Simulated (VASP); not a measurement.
# How PAW data sets and precision settings change a VASP run on P2W

A convergence test on P2W: the PAW data sets and precision settings. The series runs use LDA. The PAW data sets tried: minimal 64: P W; recommended 54: P W; materialsproject 64: P W_sv; gw 64: P_GW W_sv_GW; hard 64: P_h W. The precision settings tried: PREC = Low; PREC = Medium; PREC = Normal; PREC = Single; PREC = Accurate; LREAL = Auto; ADDGRID = .TRUE.; LASPH = .FALSE.. The start is a cell from a database of measured crystal structures.

Method: LDA; plane waves and PAW (P, W), in the first sound run; inputs show where later runs differ, in VASP 6.6.1.

This is a report of a sequence of runs, with most program output left out.

## Step 1: Set-up

It takes space group C2/m (No. 12, monoclinic). The conventional cell has a = 8.500 Å, b = 3.168 Å, c = 7.466 Å, α = 90.00°, β = 119.37°, γ = 90.00°. Nearest to P lie 1 P at 2.19 Å and 3 W at 2.46 to 2.48 Å. Nearest to P lie 5 W at 2.49 to 2.64 Å. Nearest to W lie 8 P at 2.46 to 2.64 Å. Farther neighbours are not listed.

Coordinates:

```cif
data_structure
_symmetry_space_group_name_H-M 'C2/m'
_symmetry_Int_Tables_number 12
_cell_length_a 8.5000
_cell_length_b 3.1680
_cell_length_c 7.4660
_cell_angle_alpha 90.000
_cell_angle_beta 119.367
_cell_angle_gamma 90.000
_cell_volume 175.21
loop_
_atom_site_label
_atom_site_type_symbol
_atom_site_symmetry_multiplicity
_atom_site_Wyckoff_symbol
_atom_site_fract_x
_atom_site_fract_y
_atom_site_fract_z
_atom_site_occupancy
P1 P 4 i 0.13800 0.00000 0.02410 1
P2 P 4 i 0.59880 0.00000 0.39680 1
W1 W 4 i 0.34180 0.50000 0.29350 1
```

## Step 2: PAW data sets: minimal 64: P W

Data sets differ in which electrons are valence and how hard the partial waves are. LDA, the lowest rung, knows the local density alone.

The input, INCAR:

```
SYSTEM = P2W
PREC = Accurate
ENCUT = 400
EDIFF = 1E-06
NELM = 100
ISMEAR = -1
SIGMA = 0.05
LREAL = .FALSE.
ALGO = Normal
GGA = CA
NBANDS = 22
LASPH = .TRUE.
LORBIT = 11
LWAVE = .FALSE.
LCHARG = .FALSE.
KPAR = 4
ISIF = 2
```

The input, POSCAR:

```
P2W
1.0
    0.0000000000     -3.1680000000      0.0000000000
   -4.2500000000      1.5840000000      0.0000000000
   -0.5886594961      1.5840000000     -6.5065921737
P W
4 2
Direct
    0.8620000000      0.7481000000      0.9759000000
    0.1380000000      0.2519000000      0.0241000000
    0.4012000000      0.1992000000      0.6032000000
    0.5988000000      0.8008000000      0.3968000000
    0.1582000000      0.6099000000      0.7065000000
    0.8418000000      0.3901000000      0.2935000000
```

The input, KPOINTS:

```
Automatic mesh
0
Gamma
8 8 8
0 0 0
```

PAW data sets: P and W (PBE family, release 64).

Command:

```console
mpirun -np 4 vasp_std
```

The job ended after 43 s (4 MPI ranks of AMD EPYC 7R43, shared host; peak memory 0.96 GiB; 2.5 min of CPU time).

The PAW data sets were made with PBE, though LDA sets exist; this is a small mismatch. The data set W keeps the semicore shell frozen, which is cheaper and a little less accurate.

Numbers from this step:

```yaml
scf_cycles: 13
electrons: 32
bands: 22
irreducible_k_points: 150
symmetry_operations: 4
free_energy_toten: -55.4720 eV
energy_at_zero_smearing: -55.4652 eV
fermi_energy: 9.263 eV
pressure: -4.189 GPa
metallic: yes
```

The series starts at -9.2442 eV an atom and -4.19 GPa, after 13 cycles in 43 s.

## Step 3: PAW data sets: recommended 54: P W

INCAR is that of step 2.

POSCAR is that of step 2.

KPOINTS is that of step 2.

PAW data sets: P and W (PBE family, release 54).

Command:

```console
mpirun -np 4 vasp_std
```

Wall time 45 s (4 MPI ranks); peak memory 1 GiB; 2.8 min of CPU time.

With 32 valence electrons the pressure is -4.19 GPa, +0.00 GPa from the first of the series, after 13 cycles in 45 s.

## Step 4: PAW data sets: materialsproject 64: P W sv

This step: LDA; plane waves and PAW (P, W_sv) (VASP 6.6.1).

INCAR, as its differences from that of step 3:

```diff
@@ -10,3 +10,3 @@
 GGA = CA
-NBANDS = 22
+NBANDS = 30
 LASPH = .TRUE.
```

POSCAR is that of step 3.

KPOINTS is that of step 3.

The projector-augmented-wave data sets are P and W_sv (PBE family, release 64).

Command:

```console
mpirun -np 4 vasp_std
```

Run time: 71 s. Hardware: 4 MPI ranks; peak memory 1.1 GiB.

With 48 valence electrons the pressure is -3.98 GPa, +0.21 GPa from the first of the series, after 13 cycles in 71 s.

## Step 5: PAW data sets: GW 64: P GW W sv GW

This step: LDA; plane waves and PAW (P_GW, W_sv_GW) (VASP 6.6.1).

INCAR, as its differences from that of step 4:

```diff
@@ -2,3 +2,3 @@
 PREC = Accurate
-ENCUT = 400
+ENCUT = 420
 EDIFF = 1E-06
```

POSCAR is that of step 4.

KPOINTS is that of step 4.

The projector-augmented-wave data sets are P_GW and W_sv_GW (PBE family, release 64).

Command:

```console
mpirun -np 4 vasp_std
```

Run time: 2 min. Hardware: 4 MPI ranks; peak memory 1.4 GiB.

With 48 valence electrons the pressure is -4.97 GPa, -0.78 GPa from the first of the series, after 14 cycles in 2 min.

## Step 6: PAW data sets: hard 64: P h W

This step: LDA; plane waves and PAW (P_h, W) (VASP 6.6.1).

INCAR, as its differences from that of step 5:

```diff
@@ -2,3 +2,3 @@
 PREC = Accurate
-ENCUT = 420
+ENCUT = 510
 EDIFF = 1E-06
@@ -10,3 +10,3 @@
 GGA = CA
-NBANDS = 30
+NBANDS = 22
 LASPH = .TRUE.
```

POSCAR is that of step 5.

KPOINTS is that of step 5.

Potentials, in the order of the species: P_h and W (PBE family, release 64).

Command:

```console
mpirun -np 4 vasp_std
```

Wall time 56 s (4 MPI ranks); peak memory 1.3 GiB; 3.5 min of CPU time.

With 32 valence electrons the pressure is -4.49 GPa, -0.30 GPa from the first of the series, after 13 cycles in 56 s.

## Step 7: The PAW data sets series as a table

This step: convergence of LDA results with the datasets; plane waves and PAW (VASP 6.6.1).

No new run; the numbers come from the runs before.

Differences are taken from the run with minimal 64: P W. Results of the series, by row:

| setting | status | pressure (GPa) | largest force difference (meV/Å) | SCF cycles | wall time (s) |
| --- | --- | --- | --- | --- | --- |
| minimal 64: P W, 400 eV | converged | -4.189 | 0 | 13 | 43 |
| recommended 54: P W, 400 eV | converged | -4.189 | 0 | 13 | 45 |
| materialsproject 64: P W_sv, 400 eV | converged | -3.983 | 14.2 | 13 | 71 |
| gw 64: P_GW W_sv_GW, 420 eV | converged | -4.968 | 21.84 | 14 | 123 |
| hard 64: P_h W, 510 eV | converged | -4.487 | 14.26 | 13 | 56 |

## Step 8: Precision settings: PREC = Low

This step: LDA; plane waves and PAW (P, W) (VASP 6.6.1).

PREC sets the FFT grids, and LREAL, ADDGRID and LASPH trade speed for accuracy.

INCAR, as its differences from that of step 6:

```diff
@@ -1,4 +1,4 @@
 SYSTEM = P2W
-PREC = Accurate
-ENCUT = 510
+PREC = Low
+ENCUT = 400
 EDIFF = 1E-06
```

POSCAR is that of step 6.

KPOINTS is that of step 6.

PAW data sets: P and W (PBE family, release 64).

Command:

```console
mpirun -np 4 vasp_std
```

It took 22 s on 4 MPI ranks; peak memory 0.85 GiB.

This step gave:

```
free energy (TOTEN)     : -55.4718 eV
energy at zero smearing : -55.4650 eV
Fermi energy            : 9.263 eV
pressure                : -4.197 GPa
```

The series starts at -9.2442 eV an atom and -4.20 GPa, after 13 cycles in 22 s.

## Step 9: Precision settings: PREC = Medium

INCAR, as its differences from that of step 8:

```diff
@@ -1,3 +1,3 @@
 SYSTEM = P2W
-PREC = Low
+PREC = Medium
 ENCUT = 400
```

POSCAR is that of step 8.

KPOINTS is that of step 8.

Command:

```console
mpirun -np 4 vasp_std
```

Elapsed: 22 s, on 4 MPI ranks; peak memory 0.86 GiB; 78 s of CPU time.

Against the first of the series the energy moves by -0.01 meV an atom and the pressure by +0.01 GPa, after 13 cycles in 22 s.

## Step 10: Precision settings: PREC = Normal

INCAR, as its differences from that of step 9:

```diff
@@ -1,3 +1,3 @@
 SYSTEM = P2W
-PREC = Medium
+PREC = Normal
 ENCUT = 400
```

POSCAR is that of step 9.

KPOINTS is that of step 9.

Command:

```console
mpirun -np 4 vasp_std
```

The job ended after 23 s (4 MPI ranks; peak memory 0.91 GiB).

Against the first of the series the energy moves by -0.02 meV an atom and the pressure by +0.01 GPa, after 13 cycles in 23 s.

## Step 11: Precision settings: PREC = Single

INCAR, as its differences from that of step 10:

```diff
@@ -1,3 +1,3 @@
 SYSTEM = P2W
-PREC = Normal
+PREC = Single
 ENCUT = 400
```

POSCAR is that of step 10.

KPOINTS is that of step 10.

Command:

```console
mpirun -np 4 vasp_std
```

It took 41 s on 4 MPI ranks; peak memory 0.89 GiB; 2.6 min of CPU time.

Against the first of the series the energy moves by -0.01 meV an atom and the pressure by +0.01 GPa, after 13 cycles in 41 s.

## Step 12: Precision settings: PREC = Accurate

INCAR, as its differences from that of step 11:

```diff
@@ -1,3 +1,3 @@
 SYSTEM = P2W
-PREC = Single
+PREC = Accurate
 ENCUT = 400
```

POSCAR is that of step 11.

KPOINTS is that of step 11.

Command:

```console
mpirun -np 4 vasp_std
```

Elapsed: 42 s, on 4 MPI ranks; peak memory 0.99 GiB; 2.6 min of CPU time.

Against the first of the series the energy moves by -0.03 meV an atom and the pressure by +0.01 GPa, after 13 cycles in 42 s.

## Step 13: Precision settings: LREAL = Auto

INCAR, as its differences from that of step 12:

```diff
@@ -7,3 +7,3 @@
 SIGMA = 0.05
-LREAL = .FALSE.
+LREAL = Auto
 ALGO = Normal
```

POSCAR is that of step 12.

KPOINTS is that of step 12.

Command:

```console
mpirun -np 4 vasp_std
```

Run time: 85 s. Hardware: 4 MPI ranks; peak memory 0.86 GiB; 5.5 min of CPU time.

Against PREC = Accurate, on which this run builds, the energy moves by -0.16 meV an atom and the pressure by +0.01 GPa, after 13 cycles in 85 s.

## Step 14: Precision settings: ADDGRID on

INCAR, as its differences from that of step 13:

```diff
@@ -7,3 +7,3 @@
 SIGMA = 0.05
-LREAL = Auto
+LREAL = .FALSE.
 ALGO = Normal
@@ -17 +17,2 @@
 ISIF = 2
+ADDGRID = .TRUE.
```

POSCAR is that of step 13.

KPOINTS is that of step 13.

Command:

```console
mpirun -np 4 vasp_std
```

It took 48 s on 4 MPI ranks; peak memory 1.3 GiB.

Against PREC = Accurate, on which this run builds, the energy stays within 0.01 meV an atom and the pressure within 0.01 GPa, after 13 cycles in 48 s.

## Step 15: Precision settings: LASPH off

INCAR, as its differences from that of step 14:

```diff
@@ -11,3 +11,3 @@
 NBANDS = 22
-LASPH = .TRUE.
+LASPH = .FALSE.
 LORBIT = 11
@@ -17,2 +17 @@
 ISIF = 2
-ADDGRID = .TRUE.
```

POSCAR is that of step 14.

KPOINTS is that of step 14.

Command:

```console
mpirun -np 4 vasp_std
```

Elapsed: 40 s, on 4 MPI ranks; peak memory 1 GiB; 2.5 min of CPU time.

Against PREC = Accurate, on which this run builds, the energy stays within 0.01 meV an atom and the pressure within 0.01 GPa, after 13 cycles in 40 s.

## Step 16: The precision settings series as a table

This step: convergence of LDA results with the precision; plane waves and PAW (VASP 6.6.1).

No new run; the numbers come from the runs before.

Differences are taken from the run with PREC = Normal. Results of the series, by row:

| setting | status | energy less the reference (meV/atom) | pressure (GPa) | largest force difference (meV/Å) | SCF cycles | wall time (s) |
| --- | --- | --- | --- | --- | --- | --- |
| PREC = Low | converged | 0.02235 | -4.197 | 2.313 | 13 | 22 |
| PREC = Medium | converged | 0.0124 | -4.192 | 0.864 | 13 | 22 |
| PREC = Normal | converged | 0 | -4.189 | 0 | 13 | 23 |
| PREC = Single | converged | 0.0173 | -4.187 | 0.438 | 13 | 41 |
| PREC = Accurate | converged | -0.004732 | -4.189 | 0.143 | 13 | 42 |
| LREAL = Auto | converged | -0.1606 | -4.179 | 1.486 | 13 | 85 |
| ADDGRID = .TRUE. | converged | -0.00438 | -4.189 | 0.19 | 13 | 48 |
| LASPH = .FALSE. | converged | -0.006657 | -4.189 | 0.118 | 13 | 40 |

## Step 17: Summary of results

| Quantity | Value |
| --- | --- |
| spread of the pressure over the PAW data sets | 0.985 GPa |
| spread of the pressure over the precision settings | 0.0187 GPa |
| spread of the energy over the precision settings | 0.183 meV/atom |

What this shows: The choice of data set moves the pressure between -4.97 GPa (gw 64: P_GW W_sv_GW) and -3.98 GPa (materialsproject 64: P W_sv); the cutoffs differ too (400, 420 and 510 eV). Among the precision settings, LREAL = Auto moves the energy most against PREC = Accurate (-0.2 meV an atom), and LREAL = Auto the pressure (+0.01 GPa). The fastest converged run is PREC = Low, at 22 s against 42 s; on a shared host such times are rough. LREAL = Auto is slower here: projection in real space pays only in large cells. LASPH acts on gradient terms inside the spheres, which LDA lacks, so this test can't show its weight. Data sets differ in their zero of energy, so energies are not compared.

[Lines on the potential files, build, host, timing and source positions are cut from VASP's logs without a mark.]

[Logs are printed without paths, hosts, clocks, repeated set-up lines and the standing remarks that a program may print on its own settings, such as how far it seeks lower states.]

[Hosts, paths, dates, database ids (printed as entryN), source tags and the programs' standing remarks are cut or masked in the printed files.]

[A measured line is paired with the nearest computed mode of its activity, which favours agreement.]

[In band tables of VASP the shares of atoms and orbitals are scaled to a sum of 1 inside the atoms' spheres.]
